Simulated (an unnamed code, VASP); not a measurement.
## MoSe2 (MoSe2, cleavage plane) in two plane-wave programs

Wanted: the spread between two codes on one cell, functional and k mesh. The structure shown is the end of the unnamed-code relaxation below.

Calculated with the unnamed code; plane waves, with VASP 6.6.1 beside it; single point at PBE with D3(BJ), single point at PBE, spin-orbit coupling and single point at PBE.

### Step 1. Starting point

The cell holds 12 atoms: 8 Se and 4 Mo. Its edges and angles: a = 3.322 Å, b = 3.322 Å, c = 39.625 Å, α = 90.0°, β = 90.0°, γ = 120.0°. Vacuum lies along c.

### Step 2. The unnamed code: relaxation, PBE with D3(BJ)

The unnamed code runs on its default PAW (the set named soft_2) files.

This run makes the geometry at which the two programs are then compared.

Contents of input.yaml:

```yaml
crystal:
  lattice:
    - [3.3222601882, 0.0, 0.0]
    - [-1.6611300941, 2.877161721, 0.0]
    - [0.0, 0.0, 39.6249379634]
  atoms:
    - { symbol: Se, position: [0.0, 0.0, 0.2018930606] }
    - { symbol: Mo, position: [0.66666666, 0.33333332, 0.2436660362] }
    - { symbol: Se, position: [0.0, 0.0, 0.2854390119] }
    - { symbol: Se, position: [0.66666666, 0.33333332, 0.3727823697] }
    - { symbol: Mo, position: [0.0, 0.0, 0.4145553454] }
    - { symbol: Se, position: [0.66666666, 0.33333332, 0.4563283211] }
    - { symbol: Se, position: [0.0, 0.0, 0.5436716789] }
    - { symbol: Mo, position: [0.66666666, 0.33333332, 0.5854446546] }
    - { symbol: Se, position: [0.0, 0.0, 0.6272176303] }
    - { symbol: Se, position: [0.66666666, 0.33333332, 0.7145609881] }
    - { symbol: Mo, position: [0.0, 0.0, 0.7563339638] }
    - { symbol: Se, position: [0.66666666, 0.33333332, 0.7981069394] }
hamiltonian:
  xc: pbe
  dispersion: d3bj
kpoints:
  mp_grid: { grid: [12, 12, 1] }
scf:
  occupations: { method: fermi_dirac, width: 0.01 }
  convergence: { dr2_threshold: 1.0e-09 }
output:
  eigenvalues: true
  write_potential: true
  write_density: true
  volumetric_format: npy
  elf: true
efield:
  axis: 3
  dipole_correction: true
relax:
  f_tol: 0.015
  max_steps: 60
  constraints: [{ sites: [6, 5, 7] }]
checkpoint:
  write: pbe.run
  compress: false
  write_wavefunctions: false
```

Launch:

```bash
$ dft run input.yaml --threads 4 --pin off --max-ram 8192MiB --backend cpu --events-out ev --progress --plain --runs-dir out
```

Numbers of over 12 decimals in the logs are rounded to 6 here.

Output:

```text
Engine: dft, aarch64-unknown-linux-gnu
Pseudopotentials: kind: paw
Pseudopotential: Se, paw, valence charge 16, recommended cutoff 420 eV (normal), Se.paw
Pseudopotential: Mo, paw, valence charge 14, recommended cutoff 420 eV (normal), Mo.paw
Functional definition: PBE
  parameter kappa = 0.804
  parameter beta = 0.066725
  exchange = pbe_x(kappa = kappa, mu = beta*pi^2/3)
  correlation = pbe_c(beta = beta)
Crystal: 12 atoms, lattice volume = 378.762 Å³
Basis set: ecut = 420 eV, 7501 PW (Γ), exchange–correlation on 48×48×540 points (8 copies of the dense FFT grid, shifted against one another)
Bands: 111, of which v1, the nominal top of the filled ones, is band 92 counted from 1 (91 counted from 0)
Symmetry: 6 space group operations
k-points: 19 of 144 (time reversal used)
Non-local potential: Se, projectors of the file, l = 0: 2, l = 1: 2, l = 2: 3, l = 3: 1
Non-local potential: Mo, projectors of the file, l = 0: 3, l = 1: 2, l = 2: 2, l = 3: 1
PAW form: soft (Blöchl's): semilocal exchange-correlation on the pseudo side does not see the compensation charge
PAW one-centre angular grid: Se, 590 points (default); XC on 64 Gauss nodes
PAW one-centre angular grid: Mo, 590 points (default); XC on 64 Gauss nodes
Initial density: superposition of atomic densities (neutral atoms: chi_scale 0, normalization atom), corrected by the library's trained network
Initial wavefunctions: pseudopotential atomic-orbital guess
Functional: x = pbe(κ = 0.804, μ = 0.219515), c = pbe(β = 0.066725)
SCF iter   1: F=—  HF=-63589.821272 eV  |F-HF|=—  |Δ(HF+E_count)|=         —  Δρ=4.01e-3  dr2=1.29e-1  ethr=1.77e-3  p=0.000 e·Å  D=2.49e-13 V/Å  ΔV_dip=-0.00 eV  dr2_dipole=4.70e-10  V_vac-E_F(+/−)=4.25/4.25 eV  ⟨swp⟩=7.1  Hψ=7671  notcnv=0  defer=44
efield: sawtooth ramp at fractional position 0.9500 (placed from the atoms, in the widest stretch of the axis that holds none; the zero of the levels goes with the place), width 0.1000; the density the first Hamiltonian is built on has a dipole p = 0.000 e·Å; the dipole correction subtracts the counter field D = 2.49e-13 V/Å, which shifts the + side's vacuum level by -0.00 eV against the − side's; the planar-averaged density in the ramp window peaks in size at 6.2e-5 e/Å³
preconditioner: auto → Resta (q_TF=auto, 2.419 Å⁻¹)  ε∞=4.9  [insulator: Δε(μ)=1.051 eV  Ē_g=8.207 eV  σ=0.010 eV  W_gap=1.00  n_scr=108 (ndim 8)  ℏωp=16.2 eV  f_vac=0.349  D(μ)=0.00/eV (n_scr^D=0)  ε∞_Penn≈4.9  vacuum switching on, ρ_ref=4.9e-3 e/Å³]
SCF iter   2: F=—  HF=-63589.826991 eV  |F-HF|=—  |Δ(HF+E_count)|=   5.72e-3  Δρ=2.39e-3  dr2=2.79e-2  ethr=7.02e-5  p=0.000 e·Å  D=2.05e-6 V/Å  ΔV_dip=-0.00 eV  dr2_dipole=2.79e-9  V_vac-E_F(+/−)=4.56/4.56 eV  ⟨swp⟩=2.8  Hψ=3318  notcnv=0  defer=218
SCF iter   3: F=—  HF=-63589.829258 eV  |F-HF|=—  |Δ(HF+E_count)|=   2.27e-3  Δρ=1.52e-3  dr2=3.36e-3  ethr=1.51e-5  p=-0.000 e·Å  D=-1.57e-6 V/Å  ΔV_dip=0.00 eV  dr2_dipole=1.35e-10  V_vac-E_F(+/−)=4.47/4.47 eV  ⟨swp⟩=2.5  Hψ=2543  notcnv=0  defer=218
SCF iter   4: F=—  HF=-63589.833524 eV  |F-HF|=—  |Δ(HF+E_count)|=   4.27e-3  Δρ=3.16e-4  dr2=4.09e-4  ethr=1.82e-6  p=0.000 e·Å  D=1.50e-6 V/Å  ΔV_dip=-0.00 eV  dr2_dipole=4.46e-10  V_vac-E_F(+/−)=4.52/4.52 eV  ⟨swp⟩=2.6  Hψ=2769  notcnv=0  defer=218
SCF iter   5: F=—  HF=-63589.833653 eV  |F-HF|=—  |Δ(HF+E_count)|=   1.29e-4  Δρ=8.57e-5  dr2=6.05e-5  ethr=2.22e-7  p=0.000 e·Å  D=1.43e-7 V/Å  ΔV_dip=-0.00 eV  dr2_dipole=9.98e-11  V_vac-E_F(+/−)=4.52/4.52 eV  ⟨swp⟩=3.3  Hψ=3406  notcnv=0  defer=218
SCF iter   6: F=—  HF=-63589.833666 eV  |F-HF|=—  |Δ(HF+E_count)|=   1.32e-5  Δρ=3.86e-5  dr2=8.98e-6  ethr=3.29e-8  p=0.000 e·Å  D=7.68e-7 V/Å  ΔV_dip=-0.00 eV  dr2_dipole=1.48e-11  V_vac-E_F(+/−)=4.53/4.53 eV  ⟨swp⟩=2.1  Hψ=2441  notcnv=0  defer=218
SCF iter   7: F=—  HF=-63589.833489 eV  |F-HF|=—  |Δ(HF+E_count)|=   1.77e-4  Δρ=1.52e-5  dr2=2.90e-6  ethr=4.88e-9  p=-0.000 e·Å  D=-3.93e-8 V/Å  ΔV_dip=0.00 eV  dr2_dipole=3.62e-11  V_vac-E_F(+/−)=4.53/4.53 eV  ⟨swp⟩=2.1  Hψ=2649  notcnv=0  defer=218
SCF iter   8: F=—  HF=-63589.833489 eV  |F-HF|=—  |Δ(HF+E_count)|=   5.40e-7  Δρ=9.01e-6  dr2=8.38e-7  ethr=1.58e-9  p=0.000 e·Å  D=5.35e-7 V/Å  ΔV_dip=-0.00 eV  dr2_dipole=1.75e-11  V_vac-E_F(+/−)=4.53/4.53 eV  ⟨swp⟩=2.0  Hψ=2431  notcnv=0  defer=218
SCF iter   9: F=—  HF=-63589.833489 eV  |F-HF|=—  |Δ(HF+E_count)|=   1.51e-7  Δρ=2.69e-6  dr2=4.42e-8  ethr=4.55e-10  p=0.000 e·Å  D=2.58e-7 V/Å  ΔV_dip=-0.00 eV  dr2_dipole=4.50e-13  V_vac-E_F(+/−)=4.53/4.53 eV  ⟨swp⟩=2.1  Hψ=2428  notcnv=0  defer=218
SCF iter  10: F=—  HF=-63589.833490 eV  |F-HF|=—  |Δ(HF+E_count)|=   7.15e-8  Δρ=2.14e-6  dr2=4.71e-8  ethr=2.40e-11  p=0.000 e·Å  D=3.70e-7 V/Å  ΔV_dip=-0.00 eV  dr2_dipole=8.43e-12  V_vac-E_F(+/−)=4.53/4.53 eV  ⟨swp⟩=3.4  Hψ=3569  notcnv=0  defer=218
[...]
SCF iter   7: F=—  HF=-63589.908485 eV  |F-HF|=—  |Δ(HF+E_count)|=   1.92e-4  Δρ=5.93e-6  dr2=4.40e-7  ethr=3.56e-10  p=0.000 e·Å  D=4.18e-5 V/Å  ΔV_dip=-0.00 eV  dr2_dipole=8.77e-10  V_vac-E_F(+/−)=4.47/4.48 eV  ⟨swp⟩=2.8  Hψ=3662  notcnv=0  defer=220
SCF iter   8: F=—  HF=-63589.908485 eV  |F-HF|=—  |Δ(HF+E_count)|=   3.86e-8  Δρ=2.55e-6  dr2=9.41e-8  ethr=2.39e-10  p=0.000 e·Å  D=3.88e-5 V/Å  ΔV_dip=-0.00 eV  dr2_dipole=2.59e-10  V_vac-E_F(+/−)=4.47/4.48 eV  ⟨swp⟩=2.0  Hψ=2401  notcnv=0  defer=220
SCF iter   9: F=—  HF=-63589.908485 eV  |F-HF|=—  |Δ(HF+E_count)|=   4.26e-9  Δρ=7.37e-7  dr2=6.49e-9  ethr=5.12e-11  p=0.000 e·Å  D=4.01e-5 V/Å  ΔV_dip=-0.00 eV  dr2_dipole=1.19e-10  V_vac-E_F(+/−)=4.47/4.47 eV  ⟨swp⟩=2.0  Hψ=3144  notcnv=0  defer=220
SCF iter  10: F=-63589.908485 eV  HF=-63589.908485 eV  |F-HF|=2.34e-9  |Δ(HF+E_count)|=   3.07e-9  Δρ=3.11e-7  dr2=8.60e-10  ethr=1.00e-12  p=0.000 e·Å  D=3.87e-5 V/Å  ΔV_dip=-0.00 eV  dr2_dipole=2.15e-11  V_vac-E_F(+/−)=4.47/4.47 eV  ⟨swp⟩=13.6  Hψ=15512  notcnv=0
SCF 5 converged in 10 iterations: F = -63589.908485 eV  dr2 = 8.60e-10
relax step   5: F+E_penalty+E_count = -63589.90848471 eV  Δ(F+E_penalty+E_count) = -5.383e-4 eV  max|allowed force component| = 3.957e-3 eV/Å  Δτ_max = 0.0246 Å  (10 SCF iters, accepted)
SCF converged after 10 iterations
Free energy (F): -63589.908485 eV
Harris-Foulkes:  -63589.908485 eV  (|F-HF|=2.34e-9)
Internal energy: -63589.908485 eV  (E = F + TS)
E sigma→0 (E₀):  -63589.908485 eV
Fermi energy:    6.644219 eV
Dipole field:    D = 0.000043 V/Å  (p = 0.000090 e·Å, saw-weighted, corrected)
Work function:   Φ+ = 4.4731 eV   Φ− = 4.4748 eV
Levels:          The Fermi level and band energies are counted from a zero that moves with the ramp; work functions are not
--- Per-component energies (eV) ---
  E_band       = -4406.508295
  E_kinetic    = 2715.310978
  E_local      = -285811.408373  (includes V_loc(G=0)·N_el)
  E_nonlocal   = -4191.491817
  E_hartree    = 141706.314296
  E_xc         = -1570.328878
  E_vxc        = -1705.252488  (∫ρ·V_xc dr)
  E_paw        = -28096.728608  (= ΣΔE_a)
  E_vpaw       = 1173.717543  (= ΣTr[D̂ρ^β])
  E_aug_tail   = -0.004508  (compensation charges beyond the density's cutoff)
  E_efield     = 0.000000  (sawtooth field / dipole correction)
  E_vefield    = 0.000002  (∫n·V_field dr)
  E_ewald      = 111663.560093
  E_disp       = -5.131668  (pairwise vdW)
  E_smearing   = -0.000000  (= −TS)
  E_closure    = -0.000000  (closes the sum)
  Σ components = -63589.908485   (vs F -63589.908485, Δ=0.00e0)
--- Forces (eV/Å), atoms counted from 1 ---
  atom   1  Se    -0.00000000     0.00000000    -0.00278962
  atom   2  Mo    -0.00000000     0.00000000    -0.00232842
  atom   3  Se    -0.00000000     0.00000000     0.00119821
  atom   4  Se     0.00000000    -0.00000000    -0.00395667
  atom   5  Mo     0.00000000     0.00000000    -0.00031400
  atom   6  Se     0.00000000    -0.00000000     0.14316123
  atom   7  Se    -0.00000000     0.00000000    -0.15963336
  atom   8  Mo    -0.00000000     0.00000000     0.01782667
  atom   9  Se    -0.00000000     0.00000000     0.00323122
  atom  10  Se     0.00000000    -0.00000000    -0.00078552
  atom  11  Mo     0.00000000     0.00000000     0.00208316
  atom  12  Se     0.00000000    -0.00000000     0.00230423
  max |Σ_I F_I| component: 2.86e-6 eV/Å
--- Band table (eV; the first three rows and the last of 19) ---
  k-point 0: bands = [... 88 lower, 5.3264, 5.7182, 6.1412, 6.1842, 8.5518, 8.5518, 8.5545, 8.5545, ... 15 higher]
  k-point 1: bands = [... 88 lower, 5.3334, 5.6938, 6.0028, 6.0265, 8.3411, 8.3454, 8.3476, 8.3635, ... 15 higher]
  k-point 2: bands = [... 88 lower, 5.2537, 5.4482, 5.5476, 5.5530, 7.7592, 7.8445, 7.9439, 8.0316, ... 15 higher]
  k-point 18: bands = [... 88 lower, 5.6838, 5.7101, 5.8007, 5.8317, 7.1950, 7.1973, 7.2046, 7.2060, ... 15 higher]
--- Relaxed structure (5 steps of the walk, 5 accepted, 0 SCFs on fresh bases) ---
  F+E_penalty+E_count = -63589.90848471 eV   max|allowed force component| = 3.957e-3 eV/Å
  atoms:
    - { symbol: Se, position: [-1.8503717214949387e-17, -1.850371680135908e-17, 0.212837] }
    - { symbol: Mo, position: [0.666667, 0.333333, 0.254727] }
    - { symbol: Se, position: [-1.8503717214949384e-17, -1.8503716801359078e-17, 0.296602] }
    - { symbol: Se, position: [0.666667, 0.333333, 0.372672] }
    - { symbol: Mo, position: [-1.850371721494938e-17, -1.8503716801359075e-17, 0.414527] }
    - { symbol: Se, position: [0.666667, 0.333333, 0.456328] }
    - { symbol: Se, position: [-1.850371721494938e-17, -1.8503716801359075e-17, 0.5436716789] }
    - { symbol: Mo, position: [0.666667, 0.333333, 0.585445] }
    - { symbol: Se, position: [-1.850371721494938e-17, -1.8503716801359075e-17, 0.627304] }
    - { symbol: Se, position: [0.666667, 0.333333, 0.703385] }
    - { symbol: Mo, position: [-1.850371721494938e-17, -1.8503716801359078e-17, 0.745262] }
    - { symbol: Se, position: [0.666667, 0.333333, 0.787152] }
```

It took 3.8 min on 4 threads of Arm Neoverse V1, shared host; peak memory 1.5 GiB.

Reading the cycles: dr2 is the Hartree energy of the density residual (eV), the measure of convergence; HF is the Harris–Foulkes estimate of the energy, which meets the free energy F at convergence.

(Part 1 of 3 ends here.)

[Lines on the potential files, build, host, timing and source positions are cut from VASP's logs without a mark.]

[Logs are printed without paths, hosts, clocks, repeated set-up lines and the standing remarks that a program may print on its own settings, such as how far it seeks lower states.]

[Hosts, paths, dates, database ids (printed as entryN), source tags and the programs' standing remarks are cut or masked in the printed files.]
